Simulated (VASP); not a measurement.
# GaIr (P1) in VASP: a series of runs

The runs below take GaIr through relaxation of cell and atoms, relaxation of the atoms, single point, with PBE, RPBE, r2SCAN, revPBE+D3.

Everything below comes from runs of VASP 6.6.1. Logs are shortened: lines on timing, memory, paths and dates and some standing lists are left out, and cuts for length are marked.

## Step 1: The cell of the first run

The typed cell holds 4 atoms: a = 4.248 Å, b = 4.248 Å, c = 4.248 Å, α = 60.00°, β = 60.00°, γ = 60.00°.

## Step 2: Relaxation of cell and atoms, PBE (all atoms moved at random, sigma 0.02 Å a component)

File INCAR:

```
ALGO = Normal
EDIFF = 1E-7
EDIFFG = -0.02
ENCUT = 600
GGA = PE
IBRION = 2
ISIF = 3
ISMEAR = 1
LASPH = T
LCHARG = F
LREAL = F
LWAVE = F
NELM = 60
NSW = 60
PREC = Accurate
SIGMA = 0.1
```

File KPOINTS:

```
k-points
0
Gamma
  6 6 6
```

File POSCAR:

```
GaIr
1.0
   -3.0040000000      0.0000000000     -3.0040000000
    0.0000000000     -3.0040000000     -3.0040000000
   -3.0040000000     -3.0040000000      0.0000000000
Ga Ir
2 2
Direct
    0.4942277500      0.5027381900      0.4944977900
    0.0024540800      0.9992455300      0.0083582000
    0.2537558500      0.2496925300      0.2460849200
    0.7495623200      0.7483237500      0.7510590900
```

Potentials or basis: VASP PAW PBE potentials, release 64 (Ga_d, Ir).

The run is started by

```sh
$ cat potpaw_PBE.64/Ga_d/POTCAR potpaw_PBE.64/Ir/POTCAR > POTCAR
$ mpirun -np 1 vasp_std > vasp.out
```

OUTCAR:

```text
EDIFF = 1E-7
   EDIFFG = -0.02
   ENCUT = 600
   GGA = PE
   IBRION = 2
   ISIF = 3
   ISMEAR = 1
   LASPH = T
   LREAL = F
   NELM = 60
   NSW = 60
   PREC = Accurate

 ion  position               nearest neighbor table
   1  0.494  0.503  0.494-   3 2.57   4 2.58   4 2.58   3 2.59   3 2.61   4 2.62   4 2.63   3 2.63

   2  0.002  0.999  0.008-   3 2.57   4 2.58   4 2.59   3 2.60   4 2.60   3 2.60   4 2.64   3 2.64

   3  0.254  0.250  0.246-   2 2.57   1 2.57   1 2.59   2 2.60   2 2.60   1 2.61   1 2.63   2 2.64
                             4 2.99   4 2.99   4 3.00   4 3.01   4 3.01   4 3.02
   4  0.750  0.748  0.751-   2 2.58   1 2.58   1 2.58   2 2.59   2 2.60   1 2.62   1 2.63   2 2.64
                             3 2.99   3 2.99   3 3.00   3 3.01   3 3.01   3 3.02

  LATTYP: Found a face centered cubic cell.
 ALAT       =     6.0080000000

  Lattice vectors:

 A1 = (  -3.0040000000,   0.0000000000,  -3.0040000000)
 A2 = (   0.0000000000,  -3.0040000000,  -3.0040000000)
 A3 = (  -3.0040000000,  -3.0040000000,   0.0000000000)

Analysis of symmetry for initial positions (statically):
=====================================================================
 Subroutine PRICEL returns:
 Original cell was already a primitive cell.

 Routine SETGRP: Setting up the symmetry group for a
 face centered cubic supercell.

 Subroutine GETGRP returns: Found  1 space group operations
 (whereof  1 operations were pure point group operations)
 out of a pool of 48 trial point group operations.

The static configuration has the point symmetry C_1 .

Analysis of symmetry for dynamics (positions and initial velocities):
=====================================================================
 Subroutine PRICEL returns:
 Original cell was already a primitive cell.

 Routine SETGRP: Setting up the symmetry group for a
 face centered cubic supercell.

 Subroutine GETGRP returns: Found  1 space group operations
 (whereof  1 operations were pure point group operations)
 out of a pool of 48 trial point group operations.

The dynamic configuration has the point symmetry C_1 .

 Subroutine INISYM returns: Found  1 space group operations
 (whereof  1 operations are pure point group operations),
 and found     1 'primitive' translations

----------------------------------------------------------------------------------------

                                     Primitive cell

  volume of cell :      54.2163

  direct lattice vectors                    reciprocal lattice vectors
    -3.004000000  0.000000000 -3.004000000    -0.166444740  0.166444740 -0.166444740
     0.000000000 -3.004000000 -3.004000000     0.166444740 -0.166444740 -0.166444740
    -3.004000000 -3.004000000  0.000000000    -0.166444740 -0.166444740  0.166444740

  length of vectors
     4.248297541  4.248297541  4.248297541     0.288290747  0.288290747  0.288290747

  position of ions in fractional coordinates (direct lattice)
     0.494227750  0.502738190  0.494497790
     0.002454080  0.999245530  0.008358200
     0.253755850  0.249692530  0.246084920
     0.749562320  0.748323750  0.751059090

  ion indices of the primitive-cell ions
   primitive index   ion index
                 1           1
                 2           2
                 3           3
                 4           4

----------------------------------------------------------------------------------------

 KPOINTS: k-points

Automatic generation of k-mesh.
 Grid dimensions read from file:
 generate k-points for:    6    6    6

 Generating k-lattice:

  Cartesian coordinates                     Fractional coordinates (reciprocal lattice)
    -0.027740790  0.027740790 -0.027740790     0.166666667  0.000000000  0.000000000
     0.027740790 -0.027740790 -0.027740790     0.000000000  0.166666667  0.000000000
    -0.027740790 -0.027740790  0.027740790     0.000000000  0.000000000  0.166666667

  Length of vectors
     0.048048458  0.048048458  0.048048458

  Shift w.r.t. Gamma in fractional coordinates (k-lattice)
     0.000000000  0.000000000  0.000000000

 Subroutine IBZKPT returns following result:
 ===========================================

 Found    112 irreducible k-points:

 Following reciprocal coordinates:
            Coordinates               Weight
  0.000000  0.000000  0.000000      1.000000
  0.166667  0.000000  0.000000      2.000000
  0.000000  0.166667  0.000000      2.000000
  0.000000  0.000000  0.166667      2.000000
  0.166667  0.166667  0.166667      2.000000
  0.333333  0.000000  0.000000      2.000000
[... 16 lines left out ...]
  0.166667 -0.166667 -0.166667      2.000000
  0.333333  0.333333  0.166667      2.000000
 [... further k-points ...]
   k-points           NKPTS =    112   k-points in BZ     NKDIM =    112   number of bands    NBANDS=     26
   number of dos      NEDOS =    301   number of ions     NIONS =      4
   total plane-waves  NPLWV =  46656
   dimension x,y,z NGX =    36 NGY =   36 NGZ =   36
   dimension x,y,z NGXF=    72 NGYF=   72 NGZF=   72
   ions per type =               2   2
   NGX,Y,Z   is equivalent  to a cutoff of  14.09, 14.09, 14.09 a.u.
   NGXF,Y,Z  is equivalent  to a cutoff of  28.18, 28.18, 28.18 a.u.
 SYSTEM =  unknown system
   PREC   = accura    normal or accurate (medium, high low for compatibility)
   ISTART =      0    job   : 0-new  1-cont  2-samecut
   ICHARG =      2    charge: 1-file 2-atom 10-const
   ISPIN  =      1    spin polarized calculation?
   LNONCOLLINEAR =      F non collinear calculations
   LSORBIT =      F    spin-orbit coupling
   LASPH  =      T    aspherical Exc in radial PAW
   ENCUT  =  600.0 eV  44.10 Ry    6.64 a.u.   8.48  8.48  8.48*2*pi/ulx,y,z
   NELM   =     60;   NELMIN=  2; NELMDL= -5     # of ELM steps
   EDIFF  = 0.1E-06   stopping-criterion for ELM
   LREAL  =      F    real-space projection
   EDIFFG = -.2E-01   stopping-criterion for IOM
   NSW    =     60    number of steps for IOM
   IBRION =      2    ionic relax: 0-MD 1-quasi-New 2-CG
   NFREE  =      1    steps in history (QN), initial steepest desc. (CG)
   ISIF   =      3    stress and relaxation
   ISYM   =      2    0-nonsym 1-usesym 2-fastsym
   POTIM  = 0.5000    time-step for ionic-motion
   TEBEG  =    0.0;   TEEND  =   0.0 temperature during run
   PSTRESS=    0.0 pullay stress
   NELECT =      44.0000    total number of electrons
   NUPDOWN=      -1.0000    fix difference up-down
   EMIN   =  10.00;   EMAX   =-10.00  energy-range for DOS
   EFERMI =   0.00;   METHOD = LEGACY
   ISMEAR =     1;   SIGMA  =   0.10  broadening in eV -4-tet -1-fermi 0-gaus
   EFERMI_NEDOS =   21; number of points for ismear=-14 and -15
   IALGO  =     38    algorithm
   IMIX   =      4    mixing-type and parameters
     AMIX     =   0.40;   BMIX     =  1.00
     AMIX_MAG =   1.60;   BMIX_MAG =  1.00
  volume/ion in A,a.u.               =      13.55        91.47
  Fermi-wavevector in a.u.,A,eV,Ry     =   1.527035  2.885679 31.726574  2.331837
  Thomas-Fermi vector in A             =   2.634987
   LORBIT       =      0    0 simple, 1 ext, 2 COOP (PROOUT), +10 PAW based schemes
   GGA     = PE    functional components
   LHFCALC =     F    Hartree Fock is set to
   AEXX    =    0.0000 exact exchange contribution
   IVDW    =     0    specifies the selected vdW correction
   LEPSILON=     F    determine dielectric tensor
   LRPA    =     F    only Hartree local field effects (RPA)
 conjugate gradient relaxation of ions
 non-spin polarized calculation
 Methfessel and Paxton  Order N= 1 SIGMA  =   0.10
  energy-cutoff  :      600.00
  volume of cell :       54.22
 maximum number of plane-waves:      1821
 NGX is ok and might be reduce to    36
   NGX = 17   NGY = 17   NGZ = 17

--------------------------------------- Ionic step        1  -------------------------------------------

 number of electron      43.9999999 magnetization

 Free energy of the ion-electron system (eV)
  ---------------------------------------------------
  ext. energy  EPLUGINS =         0.00000000
  ---------------------------------------------------
  free energy    TOTEN  =       -24.89311754 eV

  energy without entropy =      -24.89411892  energy(sigma->0) =      -24.89345133

 E-fermi :  10.2793     XC(G=0): -13.5208

 val. band max:       10.1089793127   @ k =   0.0000   0.0000   0.0000
 cond. band min:      10.3054167503   @ k =   0.3333   0.0000   0.3333
 fundamental gap:      0.1964374376
 Fermi energy:        10.2793294203

 k-point     1 :       0.0000    0.0000    0.0000
  band No.  band energies     occupation
      1      -5.4588      2.00000
      2      -5.4569      2.00000
      3      -5.3484      2.00000
      4      -5.3481      2.00000
      5      -5.3471      2.00000
      6      -5.1916      2.00000
[... 685 lines left out ...]
     25      11.8539     -0.00000
     26      14.5802      0.00000

 [... further k-points ...]

------------------------ aborting loop because EDIFF is reached ----------------------------------------

  FORCE on cell =-STRESS in cart. coord.  units (eV):
  Direction    XX          YY          ZZ          XY          YZ          ZX
  --------------------------------------------------------------------------------------
  -------------------------------------------------------------------------------------
  Total        4.6826367      4.6740233      4.6815074      0.0319366      0.0034843      0.0161612
  in kB      138.3793443    138.1248052    138.3459703      0.9437761      0.1029666      0.4775882
  external PRESSURE =     138.2833733 kB  Pullay stress =       0.0000000 kB
[... 289 lines left out ...]
  energy  without entropy=      -25.0367029500  energy(sigma->0) =      -25.03562955

--------------------------------------- Ionic step        9  -------------------------------------------

 number of electron      44.0000012 magnetization

 Free energy of the ion-electron system (eV)
  ---------------------------------------------------
  ext. energy  EPLUGINS =         0.00000000
  ---------------------------------------------------
  free energy    TOTEN  =       -25.03573565 eV

  energy without entropy =      -25.03731802  energy(sigma->0) =      -25.03626311

 E-fermi :   9.4327     XC(G=0): -13.2057

 val. band max:        9.2632949432   @ k =   0.0000   0.0000   0.0000
 cond. band min:       9.4518236024   @ k =   0.3333   0.0000   0.3333
 fundamental gap:      0.1885286592
 Fermi energy:         9.4326506870

 k-point     1 :       0.0000    0.0000    0.0000
  band No.  band energies     occupation
      1      -6.1099      2.00000
      2      -6.1098      2.00000
      3      -6.0244      2.00000
      4      -6.0243      2.00000
      5      -6.0242      2.00000
      6      -5.8869      2.00000
[... 685 lines left out ...]
     25      10.9551     -0.00000
     26      13.5176      0.00000

 [... further k-points ...]

------------------------ aborting loop because EDIFF is reached ----------------------------------------

  FORCE on cell =-STRESS in cart. coord.  units (eV):
  Direction    XX          YY          ZZ          XY          YZ          ZX
  --------------------------------------------------------------------------------------
  -------------------------------------------------------------------------------------
  Total       -0.0104243     -0.0072327     -0.0084642     -0.0148113     -0.0012806     -0.0074000
  in kB       -0.2918208     -0.2024736     -0.2369508     -0.4146323     -0.0358491     -0.2071568
  external PRESSURE =      -0.2437484 kB  Pullay stress =       0.0000000 kB
[... 19 lines left out ...]
  FREE ENERGIE OF THE ION-ELECTRON SYSTEM (eV)
  ---------------------------------------------------
  free  energy   TOTEN  =       -25.0357356541 eV

  energy  without entropy=      -25.0373180167  energy(sigma->0) =      -25.03626311

 reached required accuracy - stopping structural energy minimisation
```

It took 12 min on 1 thread of Intel Xeon 6975P-C (Granite Rapids), shared host; peak memory 0.34 GiB.

What came out:

- Free energy: -25.0357 eV
- Relaxed volume: 14.31 Å³/atom
- Relaxed cell: a = 4.326 Å, b = 4.326 Å, c = 4.327 Å, α = 59.98°, β = 59.98°, γ = 59.98°
- Space group after relaxing (to 0.05 Å): Pm-3m (No. 221)
- Energy gained by relaxing: 35.7 meV/atom
- Ionic steps: 9
- Pressure after relaxing: 0.0 GPa
- Largest force after relaxing: 0.018 eV/Å
- Band gap on the k mesh: none (metal or under the smearing width)

Forces on the atoms (eV/Å):
```
Ga   0.000  0.002 -0.002
Ga   0.002  0.002 -0.002
Ir   0.002  0.008 -0.009
Ir  -0.004 -0.011  0.013
```

The path:
| step | energy change (eV) | largest force (eV/Å) | pressure (GPa) | volume (Å³) |
| --- | --- | --- | --- | --- |
| 1 | 0.0000 | 0.5177 | 13.83 | 54.22 |
| 2 | 0.2888 | 0.0986 | -18.38 | 63.92 |
| 3 | -0.1321 | 0.3175 | -0.74 | 57.45 |
| 4 | -0.1323 | 0.3231 | -0.37 | 57.34 |
| 5 | -0.1322 | 0.3261 | -0.11 | 57.28 |
| 6 | -0.1393 | 0.1868 | 0.14 | 57.21 |
| 7 | -0.1425 | 0.0217 | 0.43 | 57.13 |
| 8 | -0.1420 | 0.0128 | -0.86 | 57.46 |
| 9 | -0.1426 | 0.0180 | -0.02 | 57.23 |

Final structure:
```yaml
crystal:
  lattice:
    - [-3.05942, -0.00099, -3.05911]
    - [-0.00137, -3.05855, -3.05874]
    - [-3.05988, -3.05939, -0.00053]
  atoms:
    - { symbol: Ga, position: [0.49994, 0.50000, 0.50007] }
    - { symbol: Ga, position: [0.99997, 0.99995, 0.00009] }
    - { symbol: Ir, position: [0.24983, 0.24997, 0.25020] }
    - { symbol: Ir, position: [0.75025, 0.75008, 0.74963] }
```

Spin-orbit coupling is left out, which matters for the levels of Ir. Zero-point motion and thermal expansion aren't in these numbers.

(Part 1 of 3 ends here.)
